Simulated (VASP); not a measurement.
# Sr2TaGaO6: the band gap up a ladder of functionals, part 5 of 5

Wanted: bands and gap of Sr2TaGaO6 from one functional after another. The start is a cell from a database of measured crystal structures.

VASP 6.6.1, plane waves and PAW; the level of theory is named at each step.

So far, least gap on mesh and path (eV): step 2 (bands, level LDA, k 4×4×4) 3.93; step 4 (bands, level TB-mBJ, k 4×4×4) 5.28; step 5 (bands, level LAK, k 4×4×4) 4.77; step 6 (bands, level TPSS, k 4×4×4) 4.14; step 9 (bands, level LDA + SOC) 3.81.

## Step 10: Bands with TB-mBJ + SOC

This step: TB-mBJ, spin-orbit coupling; plane waves and PAW (Sr_sv, Ta_pv, Ga_d, O) (VASP 6.6.1).

The input, INCAR:

```
SYSTEM = Sr2TaGaO6
PREC = Accurate
ENCUT = 520
EDIFF = 1E-06
NELM = 150
ISMEAR = 0
SIGMA = 0.02
LREAL = .FALSE.
ALGO = Normal
METAGGA = MBJ
LASPH = .TRUE.
LNONCOLLINEAR = .TRUE.
MAGMOM = 0 0 0 0 0 0 0 0 0 0 0 0 0 0 0 0 0 0 0 0 0 0 0 0 0 0 0 0 0 0
NBANDS = 100
GGA_COMPAT = .FALSE.
LSORBIT = .TRUE.
LMAXMIX = 4
LORBIT = 11
LWAVE = .FALSE.
LCHARG = .FALSE.
KPAR = 8
```

The input, POSCAR:

```
Sr2TaGaO6
1.0
   -2.7876950000      2.7876950000      3.9474500000
    2.7876950000     -2.7876950000      3.9474500000
    2.7876950000      2.7876950000     -3.9474500000
Sr Ta Ga O
2 1 1 6
Direct
    0.7500000000      0.2500000000      0.5000000000
    0.2500000000      0.7500000000      0.5000000000
    0.5000000000      0.5000000000      0.0000000000
    0.0000000000      0.0000000000      0.0000000000
    0.2499000000      0.2499000000      0.0000000000
    0.7501000000      0.7501000000      0.0000000000
    0.2327000000      0.2671000000      0.4998000000
    0.2671000000      0.7673000000      0.0344000000
    0.7673000000      0.7329000000      0.5002000000
    0.7329000000      0.2327000000      0.9656000000
```

The input, KPOINTS:

```
Automatic mesh
0
Gamma
5 5 5
0 0 0
```

The input, KPOINTS_OPT:

```
Line mode
12
Line-mode
Reciprocal
  0.00000000   0.00000000   0.00000000 GAMMA
  0.00000000   0.00000000   0.50000000 X

  0.00000000   0.00000000   0.50000000 X
 -0.24936026   0.24936026   0.50000000 Y

 -0.24936026   0.24936026   0.50000000 Y
 -0.37468013   0.37468013   0.37468013 S

 -0.37468013   0.37468013   0.37468013 S
  0.00000000   0.00000000   0.00000000 GAMMA

  0.00000000   0.00000000   0.00000000 GAMMA
  0.50000000   0.50000000  -0.50000000 Z

  0.50000000   0.50000000  -0.50000000 Z
  0.37468013   0.62531987  -0.37468013 S1

  0.37468013   0.62531987  -0.37468013 S1
  0.00000000   0.50000000   0.00000000 N

  0.00000000   0.50000000   0.00000000 N
  0.25000000   0.25000000   0.25000000 P

  0.25000000   0.25000000   0.25000000 P
  0.50000000   0.50000000  -0.24936026 Y1

  0.50000000   0.50000000  -0.24936026 Y1
  0.50000000   0.50000000  -0.50000000 Z

  0.00000000   0.00000000   0.50000000 X
  0.25000000   0.25000000   0.25000000 P
```

PAW data sets: Sr_sv, Ta_pv, Ga_d and O (PBE family, release 64).

Run with:

```bash
> mpirun -np 8 vasp_ncl
```

Log:

```text
[... set-up lines as in an earlier step ...]
 entering main loop
       N       E                     dE             d eps       ncg     rms          rms(c)
DAV:   1     0.241683501114E+04    0.24168E+04   -0.37259E+04  4620   0.198E+03
DAV:   2     0.142186838146E+04   -0.99497E+03   -0.92734E+03  4784   0.607E+02
DAV:   3     0.124174746439E+04   -0.18012E+03   -0.17420E+03  5144   0.215E+02
DAV:   4     0.122811302981E+04   -0.13634E+02   -0.13495E+02  5480   0.626E+01
[...]
DAV:   8     0.123764969930E+04    0.71184E+01   -0.15060E+01  5300   0.188E+01    0.973E+00
DAV:   9     0.123753295466E+04   -0.11674E+00   -0.84134E+00  4972   0.143E+01    0.103E+01
DAV:  10     0.124182998343E+04    0.42970E+01   -0.28571E+00  5352   0.902E+00    0.615E+00
[... 130 further cycles ...]
DAV: 141     0.124381999364E+04   -0.28517E-03   -0.82221E-09  2240   0.547E-04    0.274E-04
DAV: 142     0.124381997712E+04   -0.16512E-04   -0.30449E-09  2240   0.385E-04    0.268E-04
DAV: 143     0.124381995292E+04   -0.24201E-04   -0.77586E-10  2232   0.204E-04    0.301E-04
DAV: 144     0.124381993045E+04   -0.22472E-04   -0.71654E-10  2240   0.161E-04    0.329E-04
[...]
DAV: 148     0.124381989341E+04    0.26719E-04   -0.85554E-10  2212   0.181E-04    0.243E-04
DAV: 149     0.124381994514E+04    0.51735E-04   -0.39534E-10  2200   0.136E-04    0.210E-04
DAV: 150     0.124381998758E+04    0.42442E-04   -0.29242E-10  2204   0.125E-04
 -----------------------------------------------------------------------------
|                                                                             |
|           W    W    AA    RRRRR   N    N  II  N    N   GGGG   !!!           |
|           W    W   A  A   R    R  NN   N  II  NN   N  G    G  !!!           |
|           W    W  A    A  R    R  N N  N  II  N N  N  G       !!!           |
|           W WW W  AAAAAA  RRRRR   N  N N  II  N  N N  G  GGG   !            |
|           WW  WW  A    A  R   R   N   NN  II  N   NN  G    G                |
|           W    W  A    A  R    R  N    N  II  N    N   GGGG   !!!           |
|                                                                             |
|     The electronic self-consistency was not achieved in the given           |
|     number of steps (NELM). The forces and other quantities evaluated       |
|     might not be reliable so examine the results carefully. If you find     |
|     spurious results, we suggest increasing NELM, if you were close to      |
|     convergence or switching to a different ALGO or adjusting the           |
|     density mixing parameters otherwise.                                    |
|                                                                             |
 -----------------------------------------------------------------------------

   1 F= 0.12438200E+04 E0= 0.12438200E+04  d E =-.135457E-24  mag=     0.0000    -0.0000     0.0000
 Start KPOINTS_OPT (optional k-point list driver)
k-point batch [1-21\132]
       N       E                     dE             ncg
DAV:   1     0.115234490034E+05   -0.17751E+05     4884
DAV:   2    -0.923008588096E+04   -0.20754E+05     4744
DAV:   3    -0.128081504633E+05   -0.35781E+04     5296
DAV:   4    -0.130561519960E+05   -0.24800E+03     5324
[...]
DAV:   9    -0.130749595618E+05   -0.99656E-04     6632
DAV:  10    -0.130749595670E+05   -0.51774E-05     4204
DAV:  11    -0.130749595673E+05   -0.38437E-06     3296
[...]
k-point batch [127-132\132]
       N       E                     dE             ncg
DAV:   1     0.336238428552E+05   -0.88941E+04     1352
DAV:   2     0.275850260073E+05   -0.60388E+04     1352
DAV:   3     0.265755170199E+05   -0.10095E+04     1504
DAV:   4     0.265077890276E+05   -0.67728E+02     1472
[...]
DAV:   9     0.265024113831E+05   -0.30696E-04     2008
DAV:  10     0.265024113809E+05   -0.21767E-05     1304
DAV:  11     0.265024113808E+05   -0.15009E-06      972
```

Run time: 23 min. Hardware: 8 MPI ranks of Intel Xeon 6975P-C (Granite Rapids), shared host; peak memory 8.6 GiB.

Parts of OUTCAR (step 10):

```text
 k-point     1 :       0.0000    0.0000    0.0000
  band No.  band energies     occupation
    ...
     76       3.7799      1.00000
     77       3.8347      1.00000
     78       3.8347      1.00000
     79       3.8449      1.00000
     80       3.8449      1.00000
     81       8.9737      0.00000
     82       8.9738      0.00000
     83       8.9892      0.00000
     84       8.9893      0.00000
     85       9.3371      0.00000
    ...

  Total     -197.2694630   -197.2694630   -197.3992357      0.0004165     -0.0000000      0.0000000
  in kB    -2575.7475973  -2575.7475973  -2577.4420396      0.0054382     -0.0000000      0.0000000
  external PRESSURE =   -2576.3124114 kB  Pullay stress =       0.0000000 kB

 POSITION                                       TOTAL-FORCE (eV/Angst)
 -----------------------------------------------------------------------------------
     -0.00000      2.78770      1.97372        -0.000000      0.000000      0.000000
      2.78770     -0.00000      1.97372        -0.000000      0.000000      0.000000
      0.00000      0.00000      3.94745         0.000000      0.000000      0.000000
      0.00000      0.00000      0.00000         0.000000      0.000000      0.000000
      0.00000      0.00000      1.97294         0.000000      0.000000     -0.538960
      0.00000      0.00000      5.92196         0.000000      0.000000      0.538960
      1.48919      1.29739      0.00000        -0.201759     -0.533677     -0.000000
      1.49030     -1.29851      3.94745         0.533677     -0.201759      0.000000
      1.29851      1.49030      3.94745         0.201759      0.533677      0.000000
      1.29739      4.08620      0.00000        -0.533677      0.201759      0.000000
 -----------------------------------------------------------------------------------
    total drift:                               -0.000000      0.000000      0.000000

  FREE ENERGIE OF THE ION-ELECTRON SYSTEM (eV)
  ---------------------------------------------------
  free  energy   TOTEN  =      1243.8199875824 eV

  energy  without entropy=     1243.8199875824  energy(sigma->0) =     1243.81998758

 Spin-Orbit-Coupling matrix elements
 Ion:    1  E_soc:     -0.1469252
 Ion:    2  E_soc:     -0.1469252
 Ion:    3  E_soc:     -1.1490725
 Ion:    4  E_soc:     -0.0070189
 Ion:    5  E_soc:     -0.0003407
 Ion:    6  E_soc:     -0.0003407
 Ion:    7  E_soc:     -0.0003410
 Ion:    8  E_soc:     -0.0003410
 Ion:    9  E_soc:     -0.0003410
 Ion:   10  E_soc:     -0.0003410

 magnetization (x)
# of ion       s       p       d       tot
------------------------------------------
    1        0.000  -0.000  -0.000  -0.000
    2        0.000  -0.000  -0.000  -0.000
    3        0.000   0.000   0.000   0.000
    4        0.000  -0.000   0.000  -0.000
    5       -0.000  -0.000   0.000  -0.000
    6        0.000  -0.000   0.000  -0.000
    7        0.000  -0.000   0.000  -0.000
    8       -0.000  -0.000   0.000  -0.000
    9        0.000  -0.000   0.000  -0.000
   10       -0.000  -0.000   0.000  -0.000
--------------------------------------------------
tot         -0.000  -0.000  -0.000  -0.000

 magnetization (y)
# of ion       s       p       d       tot
------------------------------------------
    1        0.000   0.000   0.000   0.000
    2        0.000   0.000   0.000   0.000
    3        0.000  -0.000   0.000  -0.000
    4        0.000   0.000   0.000   0.000
    5        0.000  -0.000   0.000  -0.000
    6        0.000  -0.000   0.000  -0.000
    7       -0.000   0.000   0.000  -0.000
    8        0.000   0.000   0.000   0.000
    9       -0.000   0.000   0.000  -0.000
   10        0.000   0.000   0.000   0.000
--------------------------------------------------
tot          0.000  -0.000   0.000  -0.000

 magnetization (z)
# of ion       s       p       d       tot
------------------------------------------
    1       -0.000  -0.000  -0.000  -0.000
    2       -0.000  -0.000  -0.000  -0.000
    3       -0.000  -0.000  -0.000  -0.000
    4       -0.000  -0.000  -0.000  -0.000
    5        0.000   0.000   0.000   0.000
    6        0.000   0.000   0.000   0.000
    7        0.000   0.000   0.000   0.000
    8        0.000   0.000   0.000   0.000
    9        0.000   0.000   0.000   0.000
   10        0.000   0.000   0.000   0.000
--------------------------------------------------
tot         -0.000   0.000  -0.000   0.000

[... 7 parts as in an earlier step ...]

[... 12 further parts left out ...]
[key lines of the parts left out:]
E-fermi :   3.9834
```

EDIFF was not reached within NELM cycles, so the run counts as unconverged.

## Step 11: The ladder as a table

This step: ladder of functionals on one cell; plane waves and PAW (VASP 6.6.1).

No new run; the numbers come from the runs before.

A gap of 0 means none; cost is the wall time of each run, as given at its step, times its ranks, without the set-up around it. Results by level, by row:

```csv
level,gap (eV),least direct gap (eV),pressure (GPa),cost (core minutes)
LDA,3.935,3.935,-4.93,11.9
r2SCAN,4.527,4.527,1.3,33.3
TB-mBJ,5.276,5.276,-,24.8
LAK,4.766,4.766,5.15,33.5
TPSS,4.137,4.137,3.56,36.3
LDA + SOC,3.809,3.809,-4.82,45.6
```

## Step 12: Outcome

```json
{
  "gap, LDA": "3.93 eV",
  "gap, r2SCAN": "4.53 eV",
  "gap, TB-mBJ": "5.28 eV",
  "gap, LAK": "4.77 eV",
  "gap, TPSS": "4.14 eV",
  "gap, LDA + SOC": "3.81 eV"
}
```

What this shows: For Sr2TaGaO6, without spin-orbit coupling, the functional decides between a gap of 3.93 eV (LDA) and 5.28 eV (TB-mBJ), while across these levels the cost spans a factor of 3.1. Spin-orbit coupling changes the LDA gap by -0.13 eV (the two runs use different meshes). Adding the spin-orbit shift of LDA (-0.13 eV) to levels run without it gives estimates of 5.15 eV for TB-mBJ; the shift need not carry over unchanged. All levels use one geometry, and one mesh but for spin-orbit runs, kept coarse to afford the hybrids, so no gap here is fully converged. Costs come from a shared host. Not obtained: HSE06, because the run hit its time limit. Not obtained: TB-mBJ + SOC, because the run did not converge. These are single-particle gaps of a static lattice, without excitons or temperature.

[Lines on the potential files, build, host, timing and source positions are cut from VASP's logs without a mark.]

[Logs are printed without paths, hosts, clocks, repeated set-up lines and the standing remarks that a program may print on its own settings, such as how far it seeks lower states.]

[Hosts, paths, dates, database ids (printed as entryN), source tags and the programs' standing remarks are cut or masked in the printed files.]

[A measured line is paired with the nearest computed mode of its activity, which favours agreement.]

[In band tables of VASP the shares of atoms and orbitals are scaled to a sum of 1 inside the atoms' spheres.]
